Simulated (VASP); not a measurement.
# LuSb (Fm-3m) in VASP: further runs, part 2 of 2

VASP 6.6.1.

## Step 4: Relaxation of cell and atoms, PBEsol

This run uses another cell than the first one, of 28.08 Å³/atom.

Contents of INCAR:

```
ALGO = Normal
EDIFF = 1E-7
EDIFFG = -0.002
ENCUT = 600
GGA = PS
IBRION = 2
ISIF = 3
ISMEAR = -1
LASPH = True
LCHARG = False
LREAL = False
LWAVE = False
NELM = 100
NSW = 100
PREC = Accurate
SIGMA = 0.1
```

Contents of KPOINTS:

```
k-points
0
Gamma
  14 14 14
```

Contents of POSCAR:

```
LuSb
1.0
    0.0000000000      3.0393308489      3.0393308489
    3.0393308489      0.0000000000      3.0393308489
    3.0393308489      3.0393308489      0.0000000000
Lu Sb
1 1
Direct
    0.0000000000      0.0000000000      0.0000000000
    0.5000000000      0.5000000000      0.5000000000
```

Potentials or basis: VASP PAW PBE potentials, release 64 (Lu, Sb).

Launch:

```console
$ cat potpaw_PBE.64/Lu/POTCAR potpaw_PBE.64/Sb/POTCAR > POTCAR
$ mpirun -np 1 vasp_std > vasp.out
```

OUTCAR:

```text
EDIFF = 1E-7
   EDIFFG = -0.002
   ENCUT = 600
   GGA = PS
   IBRION = 2
   ISIF = 3
   ISMEAR = -1
   LASPH = True
   LREAL = False
   NELM = 100
   NSW = 100
   PREC = Accurate

 ion  position               nearest neighbor table
   1  0.000  0.000  0.000-   2 3.04   2 3.04   2 3.04   2 3.04   2 3.04   2 3.04
   2  0.500  0.500  0.500-   1 3.04   1 3.04   1 3.04   1 3.04   1 3.04   1 3.04

  LATTYP: Found a face centered cubic cell.
 ALAT       =     6.0786616978

  Lattice vectors:

 A1 = (   0.0000000000,   3.0393308489,   3.0393308489)
 A2 = (   3.0393308489,   0.0000000000,   3.0393308489)
 A3 = (   3.0393308489,   3.0393308489,   0.0000000000)

Analysis of symmetry for initial positions (statically):
=====================================================================
 Subroutine PRICEL returns:
 Original cell was already a primitive cell.

 Routine SETGRP: Setting up the symmetry group for a
 face centered cubic supercell.

 Subroutine GETGRP returns: Found 48 space group operations
 (whereof 48 operations were pure point group operations)
 out of a pool of 48 trial point group operations.

The static configuration has the point symmetry O_h .

Analysis of symmetry for dynamics (positions and initial velocities):
=====================================================================
 Subroutine PRICEL returns:
 Original cell was already a primitive cell.

 Routine SETGRP: Setting up the symmetry group for a
 face centered cubic supercell.

 Subroutine GETGRP returns: Found 48 space group operations
 (whereof 48 operations were pure point group operations)
 out of a pool of 48 trial point group operations.

The dynamic configuration has the point symmetry O_h .

 Subroutine INISYM returns: Found 48 space group operations
 (whereof 48 operations are pure point group operations),
 and found     1 'primitive' translations

----------------------------------------------------------------------------------------

                                     Primitive cell

  volume of cell :      56.1518

  direct lattice vectors                    reciprocal lattice vectors
     0.000000000  3.039330849  3.039330849    -0.164509895  0.164509895  0.164509895
     3.039330849  0.000000000  3.039330849     0.164509895 -0.164509895  0.164509895
     3.039330849  3.039330849  0.000000000     0.164509895  0.164509895 -0.164509895

  length of vectors
     4.298262907  4.298262907  4.298262907     0.284939497  0.284939497  0.284939497

  position of ions in fractional coordinates (direct lattice)
     0.000000000  0.000000000  0.000000000
     0.500000000  0.500000000  0.500000000

  ion indices of the primitive-cell ions
   primitive index   ion index
                 1           1
                 2           2

----------------------------------------------------------------------------------------

 KPOINTS: k-points

Automatic generation of k-mesh.
 Grid dimensions read from file:
[... 24 lines left out ...]
  0.142857  0.000000  0.000000      8.000000
  0.214286  0.000000  0.000000      8.000000
  0.285714  0.000000  0.000000      8.000000
  0.357143  0.000000  0.000000      8.000000
[... 16 lines left out ...]
  0.214286  0.142857  0.000000     24.000000
  0.285714  0.142857  0.000000     24.000000
 [... further k-points ...]
   k-points           NKPTS =    104   k-points in BZ     NKDIM =    104   number of bands    NBANDS=     19
   number of dos      NEDOS =    301   number of ions     NIONS =      2
   total plane-waves  NPLWV =  46656
   dimension x,y,z NGX =    36 NGY =   36 NGZ =   36
   dimension x,y,z NGXF=    72 NGYF=   72 NGZF=   72
   ions per type =               1   1
   NGX,Y,Z   is equivalent  to a cutoff of  13.92, 13.92, 13.92 a.u.
   NGXF,Y,Z  is equivalent  to a cutoff of  27.85, 27.85, 27.85 a.u.
 SYSTEM =  unknown system
   PREC   = accura    normal or accurate (medium, high low for compatibility)
   ISTART =      0    job   : 0-new  1-cont  2-samecut
   ICHARG =      2    charge: 1-file 2-atom 10-const
   ISPIN  =      1    spin polarized calculation?
   LNONCOLLINEAR =      F non collinear calculations
   LSORBIT =      F    spin-orbit coupling
   LASPH  =      T    aspherical Exc in radial PAW
   ENCUT  =  600.0 eV  44.10 Ry    6.64 a.u.   8.58  8.58  8.58*2*pi/ulx,y,z
   NELM   =    100;   NELMIN=  2; NELMDL= -5     # of ELM steps
   EDIFF  = 0.1E-06   stopping-criterion for ELM
   LREAL  =      F    real-space projection
   EDIFFG = -.2E-02   stopping-criterion for IOM
   NSW    =    100    number of steps for IOM
   IBRION =      2    ionic relax: 0-MD 1-quasi-New 2-CG
   NFREE  =      1    steps in history (QN), initial steepest desc. (CG)
   ISIF   =      3    stress and relaxation
   ISYM   =      2    0-nonsym 1-usesym 2-fastsym
   POTIM  = 0.5000    time-step for ionic-motion
   TEBEG  =    0.0;   TEEND  =   0.0 temperature during run
   PSTRESS=    0.0 pullay stress
   NELECT =      30.0000    total number of electrons
   NUPDOWN=      -1.0000    fix difference up-down
   EMIN   =  10.00;   EMAX   =-10.00  energy-range for DOS
   EFERMI =   0.00;   METHOD = LEGACY
   ISMEAR =    -1;   SIGMA  =   0.10  broadening in eV -4-tet -1-fermi 0-gaus
   EFERMI_NEDOS =   21; number of points for ismear=-14 and -15
   IALGO  =     38    algorithm
   IMIX   =      4    mixing-type and parameters
     AMIX     =   0.40;   BMIX     =  1.00
     AMIX_MAG =   1.60;   BMIX_MAG =  1.00
  volume/ion in A,a.u.               =      28.08       189.47
  Fermi-wavevector in a.u.,A,eV,Ry     =   1.328395  2.510303 24.009298  1.764634
  Thomas-Fermi vector in A             =   2.457636
   LORBIT       =      0    0 simple, 1 ext, 2 COOP (PROOUT), +10 PAW based schemes
   GGA     = PS    functional components
   LHFCALC =     F    Hartree Fock is set to
   AEXX    =    0.0000 exact exchange contribution
   IVDW    =     0    specifies the selected vdW correction
   LEPSILON=     F    determine dielectric tensor
   LRPA    =     F    only Hartree local field effects (RPA)
 conjugate gradient relaxation of ions
 non-spin polarized calculation
  energy-cutoff  :      600.00
  volume of cell :       56.15
 maximum number of plane-waves:      1899
   NGX = 17   NGY = 17   NGZ = 17

--------------------------------------- Ionic step        1  -------------------------------------------

 number of electron      29.9999994 magnetization

 Free energy of the ion-electron system (eV)
  ---------------------------------------------------
  ext. energy  EPLUGINS =         0.00000000
  ---------------------------------------------------
  free energy    TOTEN  =       -11.54017827 eV

  energy without entropy =      -11.52952978  energy(sigma->0) =      -11.53485402

------------------------ aborting loop because EDIFF is reached ----------------------------------------

  FORCE on cell =-STRESS in cart. coord.  units (eV):
  Direction    XX          YY          ZZ          XY          YZ          ZX
  --------------------------------------------------------------------------------------
  -------------------------------------------------------------------------------------
  Total       -0.8015358     -0.8015358     -0.8015358      0.0000000      0.0000000      0.0000000
  in kB      -22.8701801    -22.8701801    -22.8701801      0.0000000      0.0000000      0.0000000
  external PRESSURE =     -22.8701801 kB  Pullay stress =       0.0000000 kB
[... 59 lines left out ...]
--------------------------------------- Ionic step        3  -------------------------------------------

 number of electron      30.0000005 magnetization

 Free energy of the ion-electron system (eV)
  ---------------------------------------------------
  ext. energy  EPLUGINS =         0.00000000
  ---------------------------------------------------
  free energy    TOTEN  =       -11.55537640 eV

  energy without entropy =      -11.54445837  energy(sigma->0) =      -11.54991738

 E-fermi :   5.0660     XC(G=0): -10.5919

 val. band max:        5.0395756428   @ k =  -0.0714   0.0714   0.0000
 cond. band min:       5.0698317274   @ k =  -0.0714   0.0714   0.0000
 fundamental gap:      0.0302560846
 Fermi energy:         5.0659736415

 k-point     1 :       0.0000    0.0000    0.0000
  band No.  band energies     occupation
      1     -51.3926      2.00000
      2     -22.0454      2.00000
      3     -22.0454      2.00000
      4     -22.0454      2.00000
      5      -5.4910      2.00000
      6      -0.1281      2.00000
[... 505 lines left out ...]
      6      -0.1271      2.00000
[... 11 lines left out ...]
     18       7.8607      0.00000
     19       9.0537      0.00000

 [... further k-points ...]

------------------------ aborting loop because EDIFF is reached ----------------------------------------

  FORCE on cell =-STRESS in cart. coord.  units (eV):
  Direction    XX          YY          ZZ          XY          YZ          ZX
  --------------------------------------------------------------------------------------
  -------------------------------------------------------------------------------------
  Total        0.0025423      0.0025423      0.0025423      0.0000000     -0.0000000      0.0000000
  in kB        0.0752884      0.0752884      0.0752884      0.0000000     -0.0000000      0.0000000
  external PRESSURE =       0.0752884 kB  Pullay stress =       0.0000000 kB
[... 17 lines left out ...]
  FREE ENERGIE OF THE ION-ELECTRON SYSTEM (eV)
  ---------------------------------------------------
  free  energy   TOTEN  =       -11.5553763997 eV

  energy  without entropy=      -11.5444583665  energy(sigma->0) =      -11.54991738

 reached required accuracy - stopping structural energy minimisation
```

OSZICAR:

```text
N       E                     dE             d eps       ncg     rms          rms(c)
DAV:   1     0.159801315935E+03    0.15980E+03   -0.13250E+04  4798   0.516E+03
DAV:   2     0.212486850063E+01   -0.15768E+03   -0.15236E+03  4075   0.481E+02
[... 33 lines left out ...]
DAV:   7    -0.115553736173E+02   -0.27200E-03   -0.51198E-04  7218   0.264E-01    0.204E-02
DAV:   8    -0.115553765941E+02   -0.29768E-05   -0.44430E-05  5676   0.575E-02    0.182E-03
DAV:   9    -0.115553768241E+02   -0.23007E-06   -0.26143E-06  6848   0.142E-02    0.554E-03
DAV:  10    -0.115553766081E+02    0.21608E-06   -0.20320E-07  3876   0.506E-03    0.267E-03
DAV:  11    -0.115553763388E+02    0.26922E-06   -0.32021E-07  4701   0.915E-03    0.106E-03
DAV:  12    -0.115553763997E+02   -0.60863E-07   -0.27568E-08  2561   0.153E-03
   3 F= -.11555376E+02 E0= -.11549917E+02  d E =-.151981E-01
```

CONTCAR:

```text
LuSb
   1.00000000000000
     0.0000000000000000    3.0018952355026869    3.0018952355026869
     3.0018952355026869    0.0000000000000000    3.0018952355026869
     3.0018952355026869    3.0018952355026869    0.0000000000000000
  Lu              Sb
     1     1
Direct
     0.0000000000000000    0.0000000000000000    0.0000000000000000
     0.5000000000000000    0.5000000000000000    0.5000000000000000

  0.00000000E+00  0.00000000E+00  0.00000000E+00
  0.00000000E+00  0.00000000E+00  0.00000000E+00
```

Run time: 6.9 min. Hardware: 1 thread of AMD EPYC 7R13, shared host; peak memory 0.34 GiB.

What came out:

```yaml
Free_energy: -11.5554 eV
Relaxed_volume: 27.05 Å³/atom
Relaxed_cell: a = 4.245 Å, b = 4.245 Å, c = 4.245 Å, α = 60.00°, β = 60.00°, γ = 60.00°
Space_group_after_relaxing_to_0.1_Å: Fm-3m (No. 225)
Energy_gained_by_relaxing: 7.6 meV/atom
Ionic_steps: 3
Pressure_after_relaxing: 0.0 GPa
Band_gap_on_the_k_mesh: zero (bands 15 and 16 overlap by 1.54 eV)
```

Step by step:
| step | energy change (eV) | largest force (eV/Å) | pressure (GPa) | volume (Å³) |
| --- | --- | --- | --- | --- |
| 1 | 0.0000 | 0.0000 | -2.29 | 56.15 |
| 2 | -0.0098 | 0.0000 | 1.60 | 52.96 |
| 3 | -0.0152 | 0.0000 | 0.01 | 54.10 |

Final structure:
```yaml
crystal:
  lattice:
    - [0.00000, 3.00190, 3.00190]
    - [3.00190, 0.00000, 3.00190]
    - [3.00190, 3.00190, 0.00000]
  atoms:
    - { symbol: Lu, position: [0.00000, 0.00000, 0.00000] }
    - { symbol: Sb, position: [0.50000, 0.50000, 0.50000] }
```

Levels at points of the mesh, in eV from the Fermi level:
```tsv
k point	band 13	band 14	band 15	band 16	band 17	band 18
(0.00, 0.00, 0.00)	0.94	0.94	0.94	1.18	1.18	1.18
(0.50, 0.00, 0.00)	-5.02	-1.89	-1.89	3.21	3.32	3.32
(0.50, 0.50, 0.00)	-3.40	-0.87	-0.87	-0.60	1.77	2.97
```

Caveat: the PAW data sets were made with another functional, which shifts forces and pressure a little; spin-orbit coupling is left out, which moves the levels of the heavy elements.

## Step 5: Overview

```tsv
cell	gap on the mesh (eV)	pressure (GPa)
relaxed to 10 GPa from a = 4.240 Å, angles 60.0°, 2 atoms	none	10.0
relaxed to 15 GPa from a = 4.240 Å, angles 60.0°, 2 atoms	none	15.0
relaxed from a = 4.298 Å, angles 60.0°, 2 atoms	none	0.0
```

Alike in all rows: task relaxation of cell and atoms; level PBEsol; potentials or basis VASP PAW PBE potentials, release 64 (Lu, Sb); no spin polarisation; k mesh 14 × 14 × 14; cutoff (eV) 600; smearing fermi-dirac 0.1 eV.

Caveats: the PAW data sets were made with another functional, which shifts forces and pressure a little; spin-orbit coupling is left out, which moves the levels of the heavy elements; the cell is relaxed towards a set pressure, so the run minimises the enthalpy, not the energy (at least some runs).

Total energies depend on the potentials used, so only differences within one code and one set of settings carry meaning.

The gap in the log of VASP goes by the Fermi energy; the results here count the filled bands.